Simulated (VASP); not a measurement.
Wanted: the native input for a VASP 6.6.1 run.

```
Task                   : single point
Functional             : PBEsol
Potentials or basis    : VASP PAW PBE potentials, release 64 (K_sv, Na_pv)
Cutoff                 : 520 eV
k mesh                 : 4 × 4 × 4
Occupations            : methfessel-paxton, width 0.2 eV
Spin                   : no spin polarisation
Dipole correction      : no
Further INCAR settings : ALGO = Normal; EDIFF = 1e-06; NBANDS = 25
```

The structure of K3Na lies in POSCAR:

```
K3Na
1.0
    6.4115051763      0.0000000000      0.0000000000
    0.0000000000      6.4115051763      0.0000000000
    0.0000000000      0.0000000000      6.4115051763
K Na
3 1
Direct
    0.0000000000      0.5000000000      0.5000000000
    0.5000000000      0.0000000000      0.5000000000
    0.5000000000      0.5000000000      0.0000000000
    0.0000000000      0.0000000000      0.0000000000
```

One way to write it, as run:

INCAR

```
PREC     = Accurate       # precision mode
ENCUT    = 520            # plane-wave cutoff, eV
EDIFF    = 1E-6           # SCF threshold, eV
ISMEAR   = 1              # smearing method
SIGMA    = 0.2            # smearing width, eV
LREAL    = False          # projectors in reciprocal space
LASPH    = True           # aspherical terms in the spheres
NELM     = 80             # most SCF steps
ALGO     = Normal         # electronic algorithm
ISIF     = 2              # what is computed and relaxed
LWAVE    = False          # write WAVECAR
LCHARG   = False          # write CHGCAR
GGA      = PS             # functional
NBANDS   = 25             # bands
```

KPOINTS

```
regular mesh
0
Gamma
  4 4 4
```

Potentials or basis: VASP PAW PBE potentials, release 64 (K_sv, Na_pv).

Launch:

```sh
$ cat potpaw_PBE.64/K_sv/POTCAR potpaw_PBE.64/Na_pv/POTCAR > POTCAR
$ mpirun -np 1 vasp_std > vasp.out
```

It gave:

```json
{
  "Pressure": "-0.3 GPa",
  "Band gap on the k mesh": "zero (bands 17 and 18 overlap by 0.99 eV)"
}
```

Caveat: the PAW data sets were made with another functional, which shifts forces and pressure a little.

It took 22 s on 1 thread of Intel(R) Xeon(R) 6975P-C (Granite Rapids) (shared host), peak memory 0.29 GiB.
